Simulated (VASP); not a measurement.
# MgGaSi (P-6m2) in VASP: single point with r2SCAN

Aim: the single point of MgGaSi with r2SCAN.

Program: VASP 6.6.1. These are calculated values, not measurements. Logs are shortened: lines on timing, memory, paths and dates and some standing lists are left out, and cuts for length are marked.

## Step 1: The cell of the first run

It takes space group P-6m2 (No. 187, hexagonal). The conventional cell has a = 4.059 Å, b = 4.059 Å, c = 4.062 Å, α = 90.00°, β = 90.00°, γ = 120.00°. Mg (site symmetry -6m2) has 6 Si at 3.10 Å and 6 Ga at 3.10 Å and 8 Mg at 4.06 Å within 4.1 Å. Within 3.2 Å of Ga (site symmetry -6m2) lie 3 Si at 2.34 Å and 6 Mg at 3.10 Å. Si (site symmetry -6m2) has 3 Ga at 2.34 Å and 6 Mg at 3.10 Å within 3.2 Å.

## Step 2: Single point, r2SCAN

The input, POSCAR:

```
MgGaSi
1.0
    4.0589102512      0.0000000000      0.0000000000
   -2.0294551256      3.5151193892      0.0000000000
    0.0000000000      0.0000000000      4.0615904770
Mg Ga Si
1 1 1
Direct
    0.6666666667      0.3333333333      0.0000000000
    0.0000000000      0.0000000000      0.5000000000
    0.3333333333      0.6666666667      0.5000000000
```

The input, INCAR.step1:

```
SYSTEM = MgGaSi
  PREC = Accurate
  ENCUT = 520
  ISMEAR = 0
  SIGMA = 0.1
  LREAL = .False.
  LASPH = .True.
  NELM = 100
  NBANDS = 16
  GGA = PE
  ALGO = Normal
  EDIFF = 1E-4
  LWAVE = .True.
  LCHARG = .False.
```

The input, INCAR.step2:

```
SYSTEM = MgGaSi
  PREC = Accurate
  ENCUT = 520
  EDIFF = 1E-7
  ISMEAR = 0
  SIGMA = 0.1
  LREAL = .False.
  LASPH = .True.
  NELM = 100
  ALGO = Normal
  ISIF = 2
  LWAVE = .False.
  LCHARG = .False.
  METAGGA = R2SCAN
  LMIXTAU = .True.
  NBANDS = 16
  ISTART = 1
```

The input, KPOINTS:

```
Automatic mesh
0
Gamma
  12 12 10
  0 0 0
```

Potentials or basis: VASP PAW PBE potentials, release 64 (Mg, Ga_d, Si).

The run is started by

```
$ cat potpaw_PBE.64/Mg/POTCAR potpaw_PBE.64/Ga_d/POTCAR potpaw_PBE.64/Si/POTCAR > POTCAR
$ cp INCAR.step1 INCAR
$ mpirun -np 1 vasp_std > vasp.out
$ cp INCAR.step2 INCAR
$ mpirun -np 1 vasp_std > vasp.out
```

OUTCAR:

```text
SYSTEM = MgGaSi
   PREC = Accurate
   ENCUT = 520
   EDIFF = 1E-7
   ISMEAR = 0
   LREAL = .False.
   LASPH = .True.
   NELM = 100
   ISIF = 2
   METAGGA = R2SCAN
   ISTART = 1

 ion  position               nearest neighbor table
   1  0.667  0.333  0.000-   3 3.10   3 3.10   2 3.10   2 3.10   3 3.10   3 3.10   2 3.10   2 3.10
                             2 3.10   2 3.10   3 3.10   3 3.10
   2  0.000  0.000  0.500-   3 2.34   3 2.34   3 2.34   1 3.10   1 3.10   1 3.10   1 3.10   1 3.10
                             1 3.10
   3  0.333  0.667  0.500-   2 2.34   2 2.34   2 2.34   1 3.10   1 3.10   1 3.10   1 3.10   1 3.10
                             1 3.10

  LATTYP: Found a hexagonal cell.
 ALAT       =     4.0589102512
 C/A-ratio  =     1.0006603314

  Lattice vectors:

 A1 = (   4.0589102512,   0.0000000000,   0.0000000000)
 A2 = (  -2.0294551256,   3.5151193892,   0.0000000000)
 A3 = (   0.0000000000,   0.0000000000,   4.0615904770)

Analysis of symmetry for initial positions (statically):
=====================================================================
 Subroutine PRICEL returns:
 Original cell was already a primitive cell.

 Routine SETGRP: Setting up the symmetry group for a
 hexagonal supercell.

 Subroutine GETGRP returns: Found 12 space group operations
 (whereof 12 operations were pure point group operations)
 out of a pool of 24 trial point group operations.

The static configuration has the point symmetry D_3h.

Analysis of symmetry for dynamics (positions and initial velocities):
=====================================================================
 Subroutine PRICEL returns:
 Original cell was already a primitive cell.

 Routine SETGRP: Setting up the symmetry group for a
 hexagonal supercell.

 Subroutine GETGRP returns: Found 12 space group operations
 (whereof 12 operations were pure point group operations)
 out of a pool of 24 trial point group operations.

The dynamic configuration has the point symmetry D_3h.

 Subroutine INISYM returns: Found 12 space group operations
 (whereof 12 operations are pure point group operations),
 and found     1 'primitive' translations

----------------------------------------------------------------------------------------

                                     Primitive cell

  volume of cell :      57.9490

  direct lattice vectors                    reciprocal lattice vectors
     4.058910251  0.000000000  0.000000000     0.246371548  0.142242679  0.000000000
    -2.029455126  3.515119389  0.000000000     0.000000000  0.284485359  0.000000000
     0.000000000  0.000000000  4.061590477     0.000000000  0.000000000  0.246208968

  length of vectors
     4.058910251  4.058910251  4.061590477     0.284485359  0.284485359  0.246208968

  position of ions in fractional coordinates (direct lattice)
     0.666666667  0.333333333  0.000000000
     0.000000000  0.000000000  0.500000000
     0.333333333  0.666666667  0.500000000

  ion indices of the primitive-cell ions
   primitive index   ion index
                 1           1
                 2           2
                 3           3

----------------------------------------------------------------------------------------

 KPOINTS: Automatic mesh

Automatic generation of k-mesh.
 Grid dimensions read from file:
 generate k-points for:   12   12   10

 Generating k-lattice:

  Cartesian coordinates                     Fractional coordinates (reciprocal lattice)
     0.020530962  0.011853557  0.000000000     0.083333333  0.000000000  0.000000000
     0.000000000  0.023707113  0.000000000     0.000000000  0.083333333  0.000000000
     0.000000000  0.000000000  0.024620897     0.000000000  0.000000000  0.100000000

  Length of vectors
     0.023707113  0.023707113  0.024620897

  Shift w.r.t. Gamma in fractional coordinates (k-lattice)
     0.000000000  0.000000000  0.000000000

 Subroutine IBZKPT returns following result:
 ===========================================

 Found    114 irreducible k-points:

 Following reciprocal coordinates:
            Coordinates               Weight
  0.000000  0.000000  0.000000      1.000000
  0.083333  0.000000  0.000000      6.000000
  0.166667  0.000000  0.000000      6.000000
  0.250000  0.000000  0.000000      6.000000
  0.333333  0.000000  0.000000      6.000000
  0.416667  0.000000  0.000000      6.000000
[... 16 lines left out ...]
  0.250000  0.000000  0.100000     12.000000
  0.333333  0.000000  0.100000     12.000000
 [... further k-points ...]
   k-points           NKPTS =    114   k-points in BZ     NKDIM =    114   number of bands    NBANDS=     16
   number of dos      NEDOS =    301   number of ions     NIONS =      3
   total plane-waves  NPLWV =  27000
   dimension x,y,z NGX =    30 NGY =   30 NGZ =   30
   dimension x,y,z NGXF=    60 NGYF=   60 NGZF=   60
   ions per type =               1   1   1
   NGX,Y,Z   is equivalent  to a cutoff of  12.29, 12.29, 12.28 a.u.
   NGXF,Y,Z  is equivalent  to a cutoff of  24.57, 24.57, 24.56 a.u.
 SYSTEM =  MgGaSi
   PREC   = accura    normal or accurate (medium, high low for compatibility)
   ISTART =      1    job   : 0-new  1-cont  2-samecut
   ICHARG =      0    charge: 1-file 2-atom 10-const
   ISPIN  =      1    spin polarized calculation?
   LNONCOLLINEAR =      F non collinear calculations
   LSORBIT =      F    spin-orbit coupling
   LASPH  =      T    aspherical Exc in radial PAW
   ENCUT  =  520.0 eV  38.22 Ry    6.18 a.u.   7.55  7.55  7.55*2*pi/ulx,y,z
   NELM   =    100;   NELMIN=  2; NELMDL=  0     # of ELM steps
   EDIFF  = 0.1E-06   stopping-criterion for ELM
   LREAL  =      F    real-space projection
   EDIFFG = 0.1E-05   stopping-criterion for IOM
   NSW    =      0    number of steps for IOM
   IBRION =     -1    ionic relax: 0-MD 1-quasi-New 2-CG
   NFREE  =      0    steps in history (QN), initial steepest desc. (CG)
   ISIF   =      2    stress and relaxation
   ISYM   =      2    0-nonsym 1-usesym 2-fastsym
   POTIM  = 0.5000    time-step for ionic-motion
   TEBEG  =    0.0;   TEEND  =   0.0 temperature during run
   PSTRESS=    0.0 pullay stress
   NELECT =      19.0000    total number of electrons
   NUPDOWN=      -1.0000    fix difference up-down
   EMIN   =  10.00;   EMAX   =-10.00  energy-range for DOS
   EFERMI =   0.00;   METHOD = LEGACY
   ISMEAR =     0;   SIGMA  =   0.10  broadening in eV -4-tet -1-fermi 0-gaus
   EFERMI_NEDOS =   21; number of points for ismear=-14 and -15
   IALGO  =     38    algorithm
   IMIX   =      4    mixing-type and parameters
     AMIX     =   0.40;   BMIX     =  1.00
     AMIX_MAG =   1.60;   BMIX_MAG =  1.00
  volume/ion in A,a.u.               =      19.32       130.35
  Fermi-wavevector in a.u.,A,eV,Ry     =   1.128871  2.133256 17.338567  1.274349
  Thomas-Fermi vector in A             =   2.265562
   LORBIT       =      0    0 simple, 1 ext, 2 COOP (PROOUT), +10 PAW based schemes
   METAGGA = R2SCAN    functional components
   LHFCALC =     F    Hartree Fock is set to
   AEXX    =    0.0000 exact exchange contribution
   IVDW    =     0    specifies the selected vdW correction
   LEPSILON=     F    determine dielectric tensor
   LRPA    =     F    only Hartree local field effects (RPA)
 non-spin polarized calculation
 Gauss-broadening in eV      SIGMA  =   0.10
  energy-cutoff  :      520.00
  volume of cell :       57.95
 maximum number of plane-waves:      1576
   NGX = 15   NGY = 15   NGZ = 15

 number of electron      19.0000010 magnetization

 Free energy of the ion-electron system (eV)
  ---------------------------------------------------
  ext. energy  EPLUGINS =         0.00000000
  ---------------------------------------------------
  free energy    TOTEN  =       -24.03487437 eV

  energy without entropy =      -24.02840531  energy(sigma->0) =      -24.03163984

 E-fermi :   5.6087     XC(G=0): -10.4836

 val. band max:        5.5755895502   @ k =   0.3333   0.2500   0.0000
 cond. band min:       5.6102692684   @ k =   0.4167   0.0000   0.2000
 fundamental gap:      0.0346797181
 Fermi energy:         5.6087349295

 k-point     1 :       0.0000    0.0000    0.0000
  band No.  band energies     occupation
      1     -10.4345      2.00000
      2     -10.4345      2.00000
      3     -10.4189      2.00000
      4     -10.3174      2.00000
      5     -10.3174      2.00000
      6      -6.6283      2.00000
[... 8 lines left out ...]
     15      13.0489      0.00000
     16      15.0587      0.00000

 k-point     2 :       0.0833    0.0000    0.0000
  band No.  band energies     occupation
      1     -10.4387      2.00000
      2     -10.4315      2.00000
      3     -10.4124      2.00000
      4     -10.3186      2.00000
      5     -10.3177      2.00000
      6      -6.5465      2.00000
[... 8 lines left out ...]
     15      12.4047      0.00000
     16      14.7561      0.00000

 k-point     3 :       0.1667    0.0000    0.0000
  band No.  band energies     occupation
      1     -10.4458      2.00000
      2     -10.4234      2.00000
      3     -10.3990      2.00000
      4     -10.3219      2.00000
      5     -10.3185      2.00000
      6      -6.3013      2.00000
[... 8 lines left out ...]
     15      12.5879      0.00000
     16      14.2074      0.00000

 k-point     4 :       0.2500    0.0000    0.0000
  band No.  band energies     occupation
      1     -10.4534      2.00000
      2     -10.4121      2.00000
      3     -10.3838      2.00000
      4     -10.3263      2.00000
      5     -10.3195      2.00000
      6      -5.8943      2.00000
[... 8 lines left out ...]
     15      13.1432      0.00000
     16      13.7091      0.00000

 k-point     5 :       0.3333    0.0000    0.0000
  band No.  band energies     occupation
      1     -10.4601      2.00000
      2     -10.4009      2.00000
      3     -10.3702      2.00000
      4     -10.3307      2.00000
      5     -10.3206      2.00000
      6      -5.3350      2.00000
[... 8 lines left out ...]
     15      12.9589      0.00000
     16      13.2430      0.00000

 k-point     6 :       0.4167    0.0000    0.0000
  band No.  band energies     occupation
      1     -10.4649      2.00000
      2     -10.3926      2.00000
      3     -10.3609      2.00000
      4     -10.3339      2.00000
      5     -10.3214      2.00000
      6      -4.6700      2.00000
[... 8 lines left out ...]
     15      12.9657      0.00000
     16      13.0960      0.00000
[... 267 lines left out ...]
 k-point    21 :       0.0833    0.0000    0.1000
  band No.  band energies     occupation
      1     -10.4384      2.00000
      2     -10.4314      2.00000
      3     -10.4113      2.00000
      4     -10.3193      2.00000
      5     -10.3184      2.00000
      6      -6.4860      2.00000
[... 8 lines left out ...]
     15      11.9654      0.00000
     16      13.7941      0.00000

 k-point    22 :       0.1667    0.0000    0.1000
  band No.  band energies     occupation
      1     -10.4456      2.00000
      2     -10.4232      2.00000
      3     -10.3979      2.00000
      4     -10.3227      2.00000
      5     -10.3192      2.00000
      6      -6.2413      2.00000
[... 8 lines left out ...]
     15      12.6715      0.00000
     16      13.1837      0.00000

 k-point    23 :       0.2500    0.0000    0.1000
  band No.  band energies     occupation
      1     -10.4530      2.00000
      2     -10.4121      2.00000
      3     -10.3826      2.00000
      4     -10.3272      2.00000
      5     -10.3202      2.00000
      6      -5.8352      2.00000
[... 8 lines left out ...]
     15      12.6805      0.00000
     16      12.9053      0.00000

 k-point    24 :       0.3333    0.0000    0.1000
  band No.  band energies     occupation
      1     -10.4598      2.00000
      2     -10.4008      2.00000
      3     -10.3688      2.00000
      4     -10.3318      2.00000
      5     -10.3213      2.00000
      6      -5.2773      2.00000
[... 8 lines left out ...]
     15      12.4098      0.00000
     16      12.5605      0.00000

 [... further k-points ...]

------------------------ aborting loop because EDIFF is reached ----------------------------------------

  FORCE on cell =-STRESS in cart. coord.  units (eV):
  Direction    XX          YY          ZZ          XY          YZ          ZX
  --------------------------------------------------------------------------------------
  -------------------------------------------------------------------------------------
  Total       -0.0459275     -0.0459275     -0.0832950      0.0000000      0.0000000     -0.0000000
  in kB       -1.2698064     -1.2698064     -2.3029466      0.0000000      0.0000000     -0.0000000
  external PRESSURE =      -1.6141865 kB  Pullay stress =       0.0000000 kB

 VOLUME and BASIS-vectors are now :
 -----------------------------------------------------------------------------
  energy-cutoff  :      520.00
  volume of cell :       57.95
      direct lattice vectors                 reciprocal lattice vectors
     4.058910251  0.000000000  0.000000000     0.246371548  0.142242679  0.000000000
    -2.029455126  3.515119389  0.000000000     0.000000000  0.284485359  0.000000000
     0.000000000  0.000000000  4.061590477     0.000000000  0.000000000  0.246208968

 POSITION                                       TOTAL-FORCE (eV/Angst)
 -----------------------------------------------------------------------------------
      2.02946      1.17171      0.00000         0.000000     -0.000000      0.000000
      0.00000      0.00000      2.03080         0.000000     -0.000000      0.000000
     -0.00000      2.34341      2.03080        -0.000000      0.000000      0.000000
 -----------------------------------------------------------------------------------
    total drift:                               -0.000007      0.000004     -0.000000

  FREE ENERGIE OF THE ION-ELECTRON SYSTEM (eV)
  ---------------------------------------------------
  free  energy   TOTEN  =       -24.0348743722 eV

  energy  without entropy=      -24.0284053114  energy(sigma->0) =      -24.03163984
```

Run time: 6.6 min. Hardware: 1 thread of Intel Xeon Platinum 8259CL at 2.50GHz (Skylake/Cascade Lake), shared host; peak memory 0.26 GiB.

What came out:

```yaml
Free_energy: -24.0349 eV
Pressure: -0.2 GPa
Band_gap_on_the_k_mesh: zero (an odd number of electrons rules out a gap without spin polarisation)
```

Levels at points of the mesh, in eV from the Fermi level:
| k point | band 7 | band 8 | band 9 | band 10 | band 11 | band 12 |
| --- | --- | --- | --- | --- | --- | --- |
| (0.00, 0.00, 0.00) | -2.63 | -1.57 | -1.57 | 0.25 | 0.72 | 1.51 |
| (0.50, 0.00, 0.00) | -8.40 | -3.54 | -0.94 | -0.40 | 1.47 | 2.98 |
| (0.00, 0.00, 0.50) | -6.59 | -1.09 | -1.09 | 1.60 | 2.37 | 2.37 |
| (0.50, 0.00, 0.50) | -7.60 | -3.96 | -3.00 | -2.73 | 0.17 | 3.13 |

Caveat: the PAW data sets were made with another functional, which shifts forces and pressure a little.

The gap in the log of VASP goes by the Fermi energy; the results here count the filled bands.